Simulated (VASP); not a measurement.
# HfOs (Pm-3m) in VASP: notebook, part 2 of 2

VASP 6.6.1. Earlier steps stand in the parts before.

## (3) Vibrations by perturbation theory, PBEsol

This run uses another cell than the first one, of 16.75 Å³/atom.

File INCAR:

```
SYSTEM = HfOs
PREC = Accurate
ENCUT = 520
EDIFF = 1E-8
ISMEAR = -1
SIGMA = 0.1
LREAL = .False.
LASPH = .True.
NELM = 80
ALGO = Normal
ISIF = 2
LWAVE = .False.
LCHARG = .True.
GGA = PS
NBANDS = 16
IBRION = 8
NSW = 1
```

File KPOINTS:

```
Automatic mesh
0
Gamma
  12 12 12
  0 0 0
```

File POSCAR:

```
HfOs
1.0
    3.2235072649      0.0000000000      0.0000000000
    0.0000000000      3.2235072649      0.0000000000
    0.0000000000      0.0000000000      3.2235072649
Hf Os
1 1
Direct
    0.0000000000      0.0000000000      0.0000000000
    0.5000000000      0.5000000000      0.5000000000
```

Potentials or basis: VASP PAW PBE potentials, release 64 (Hf_pv, Os).

Launch:

```sh
$ cat potpaw_PBE.64/Hf_pv/POTCAR potpaw_PBE.64/Os/POTCAR > POTCAR
$ mpirun -np 1 vasp_std > vasp.out
```

OUTCAR:

```text
SYSTEM = HfOs
   PREC = Accurate
   ENCUT = 520
   EDIFF = 1E-8
   ISMEAR = -1
   LREAL = .False.
   LASPH = .True.
   NELM = 80
   ISIF = 2
   GGA = PS
   IBRION = 8
   NSW = 1

 ion  position               nearest neighbor table
   1  0.000  0.000  0.000-   2 2.79   2 2.79   2 2.79   2 2.79   2 2.79   2 2.79   2 2.79   2 2.79

   2  0.500  0.500  0.500-   1 2.79   1 2.79   1 2.79   1 2.79   1 2.79   1 2.79   1 2.79   1 2.79

  LATTYP: Found a simple cubic cell.
 ALAT       =     3.2235072649

  Lattice vectors:

[... 711 lines left out ...]
               1X          1Y          1Z          2X          2Y          2Z
  1X    -8.328193    0.000000   -0.000000    8.328193   -0.000000    0.000000
  1Y     0.000000   -8.328193    0.000000   -0.000000    8.328193   -0.000000
  1Z     0.000000    0.000000   -8.328193   -0.000000   -0.000000    8.328193
  2X     8.326456    0.000000    0.000000   -8.326456    0.000000    0.000000
  2Y     0.000000    8.326456    0.000000    0.000000   -8.326456    0.000000
  2Z     0.000000    0.000000    8.326456    0.000000    0.000000   -8.326456

 Eigenvectors and eigenvalues of the dynamical matrix
 ----------------------------------------------------

   1 f  =    4.701351 THz    29.539459 2PiTHz  156.820186 cm-1    19.443216 meV
             X         Y         Z           dx          dy          dz
      0.000000  0.000000  0.000000     0.718285    0.000000    0.000000
      1.611754  1.611754  1.611754    -0.695749    0.000000    0.000000
[... 21 lines left out ...]
   6 f/i=    0.000245 THz     0.001540 2PiTHz    0.008177 cm-1     0.001014 meV
             X         Y         Z           dx          dy          dz
      0.000000  0.000000  0.000000     0.304603   -0.555901   -0.286807
      1.611754  1.611754  1.611754     0.314469   -0.573906   -0.296097

--------------------------------------------------------------------------------------------------------

 ELASTIC MODULI CONTR FROM IONIC RELAXATION (kBar)
 Direction    XX          YY          ZZ          XY          YZ          ZX
 --------------------------------------------------------------------------------
 XX           0.0000      0.0000      0.0000      0.0000      0.0000      0.0000
 YY           0.0000      0.0000      0.0000      0.0000      0.0000      0.0000
 ZZ           0.0000      0.0000      0.0000      0.0000      0.0000      0.0000
 XY           0.0000      0.0000      0.0000      0.0000      0.0000      0.0000
 YZ           0.0000      0.0000      0.0000      0.0000      0.0000      0.0000
 ZX           0.0000      0.0000      0.0000      0.0000      0.0000      0.0000
 --------------------------------------------------------------------------------
```

OSZICAR:

```text
N       E                     dE             d eps       ncg     rms          rms(c)
DAV:   1     0.684151315323E+02    0.68415E+02   -0.92572E+03  2688   0.108E+03
DAV:   2    -0.221783808795E+02   -0.90594E+02   -0.82255E+02  3240   0.287E+02
DAV:   3    -0.251229170805E+02   -0.29445E+01   -0.29007E+01  3328   0.388E+01
DAV:   4    -0.251492162700E+02   -0.26299E-01   -0.26293E-01  3360   0.436E+00
[... 45 lines left out ...]
RMM:   9    -0.213795740286E+00    0.20076E-05   -0.14305E-09 10783   0.257E-04    0.149E-04
RMM:  10    -0.213795765440E+00   -0.25154E-07   -0.14568E-09 10457   0.711E-05    0.118E-04
RMM:  11    -0.213795787078E+00   -0.21638E-07   -0.10262E-09 10851   0.320E-05    0.271E-05
RMM:  12    -0.213795853354E+00   -0.66276E-07   -0.26926E-10 10321   0.224E-05    0.130E-05
RMM:  13    -0.213795852090E+00    0.12638E-08    0.32094E-09  9607   0.150E-05    0.206E-06
 Linear response finished
```

Wall time 96 s (1 thread of Intel Xeon 6975P-C (Granite Rapids), shared host); peak memory 0.37 GiB.

What came out:

| Quantity | Value |
| --- | --- |
| Highest phonon frequency at Γ | 157 cm⁻¹ |

Phonon frequencies in cm⁻¹ (negative: imaginary):
```tsv
q point	frequencies
(0.000, 0.000, 0.000)	0 0 0 157 157 157
```

Caveat: the PAW data sets were made with another functional, which shifts forces and pressure a little; spin-orbit coupling is left out, which moves the levels of the heavy elements.

## (4) Vibrations by perturbation theory, PBEsol (17.25 Å³/atom)

This run uses another cell than the first one, of 17.25 Å³/atom.

File INCAR:

```
SYSTEM = HfOs
  PREC = Accurate
  ENCUT = 520
  EDIFF = 1E-8
  ISMEAR = -1
  SIGMA = 0.1
  LREAL = .False.
  LASPH = .True.
  NELM = 80
  ALGO = Normal
  ISIF = 2
  LWAVE = .False.
  LCHARG = .True.
  GGA = PS
  IBRION = 8
  NSW = 1
```

KPOINTS is that of step 3.

File POSCAR:

```
HfOs
1.0
    3.2554252542      0.0000000000      0.0000000000
    0.0000000000      3.2554252542      0.0000000000
    0.0000000000      0.0000000000      3.2554252542
Hf Os
1 1
Direct
    0.0000000000      0.0000000000      0.0000000000
    0.5000000000      0.5000000000      0.5000000000
```

Potentials or basis: VASP PAW PBE potentials, release 64 (Hf_pv, Os).

Launch:

```sh
$ cat potpaw_PBE.64/Hf_pv/POTCAR potpaw_PBE.64/Os/POTCAR > POTCAR
$ mpirun -np 1 vasp_std > vasp.out
```

OUTCAR:

```text
SYSTEM = HfOs
   PREC = Accurate
   ENCUT = 520
   EDIFF = 1E-8
   ISMEAR = -1
   LREAL = .False.
   LASPH = .True.
   NELM = 80
   ISIF = 2
   GGA = PS
   IBRION = 8
   NSW = 1

 ion  position               nearest neighbor table
   1  0.000  0.000  0.000-   2 2.82   2 2.82   2 2.82   2 2.82   2 2.82   2 2.82   2 2.82   2 2.82

   2  0.500  0.500  0.500-   1 2.82   1 2.82   1 2.82   1 2.82   1 2.82   1 2.82   1 2.82   1 2.82

  LATTYP: Found a simple cubic cell.
 ALAT       =     3.2554252542

  Lattice vectors:

 A1 = (   3.2554252542,   0.0000000000,   0.0000000000)
 A2 = (   0.0000000000,   3.2554252542,   0.0000000000)
 A3 = (   0.0000000000,   0.0000000000,   3.2554252542)

Analysis of symmetry for initial positions (statically):
=====================================================================
 Subroutine PRICEL returns:
 Original cell was already a primitive cell.

 Routine SETGRP: Setting up the symmetry group for a
 simple cubic supercell.

[... 612 lines left out ...]
 -----------------------------------------------------------------------------
     0.05777 -0.00000  0.00000
     0.00000 -0.01272 -0.00000
    -0.00000 -0.00000 -0.01272

 INTERNAL STRAIN TENSOR FOR ION    2 for displacements in x,y,z  (eV/Angst):
          X           Y           Z          XY          YZ          ZX
  --------------------------------------------------------------------------------
  x     0.00000     0.00000     0.00000     0.00000     0.00000     0.00000
  y     0.00000     0.00000     0.00000     0.00000     0.00000     0.00000
  z     0.00000     0.00000     0.00000     0.00000     0.00000     0.00000

 SECOND DERIVATIVES (NOT SYMMETRIZED)
 ------------------------------------
               1X          1Y          1Z          2X          2Y          2Z
  1X    -7.206064   -0.000000    0.000000    7.206064    0.000000   -0.000000
  1Y    -0.000000   -7.206064    0.000000    0.000000    7.206064   -0.000000
  1Z    -0.000000    0.000000   -7.206064    0.000000   -0.000000    7.206064
  2X     7.195924    0.000000   -0.000000   -7.195924   -0.000000    0.000000
  2Y     0.000000    7.195924    0.000000   -0.000000   -7.195924   -0.000000
  2Z     0.000000    0.000000    7.195924   -0.000000   -0.000000   -7.195924

 Eigenvectors and eigenvalues of the dynamical matrix
 ----------------------------------------------------

   1 f  =    4.371901 THz    27.469464 2PiTHz  145.830920 cm-1    18.080722 meV
             X         Y         Z           dx          dy          dz
      0.000000  0.000000  0.000000    -0.000000    0.718493    0.000000
      1.627713  1.627713  1.627713    -0.000000   -0.695534    0.000000
[... 21 lines left out ...]
   6 f/i=    0.001538 THz     0.009665 2PiTHz    0.051309 cm-1     0.006362 meV
             X         Y         Z           dx          dy          dz
      0.000000  0.000000  0.000000     0.000000    0.000000   -0.695534
      1.627713  1.627713  1.627713    -0.000000    0.000000   -0.718493

--------------------------------------------------------------------------------------------------------

 ELASTIC MODULI CONTR FROM IONIC RELAXATION (kBar)
 Direction    XX          YY          ZZ          XY          YZ          ZX
 --------------------------------------------------------------------------------
 XX           0.0000      0.0000      0.0000      0.0000      0.0000      0.0000
 YY           0.0000      0.0000      0.0000      0.0000      0.0000      0.0000
 ZZ           0.0000      0.0000      0.0000      0.0000      0.0000      0.0000
 XY           0.0000      0.0000      0.0000      0.0000      0.0000      0.0000
 YZ           0.0000      0.0000      0.0000      0.0000      0.0000      0.0000
 ZX           0.0000      0.0000      0.0000      0.0000      0.0000      0.0000
 --------------------------------------------------------------------------------
```

Run time: 89 s. Hardware: 1 thread of Intel Xeon 6975P-C (Granite Rapids), shared host; peak memory 0.34 GiB.

Results:

```
Highest phonon frequency at Γ : 146 cm⁻¹
```

Phonon frequencies in cm⁻¹ (negative: imaginary):
| q point | frequencies |
| --- | --- |
| (0.000, 0.000, 0.000) | 0 0 0 146 146 146 |

Caveat: the cell stands under pressure or tension, which shifts response properties; the PAW data sets were made with another functional, which shifts forces and pressure a little; spin-orbit coupling is left out, which moves the levels of the heavy elements.
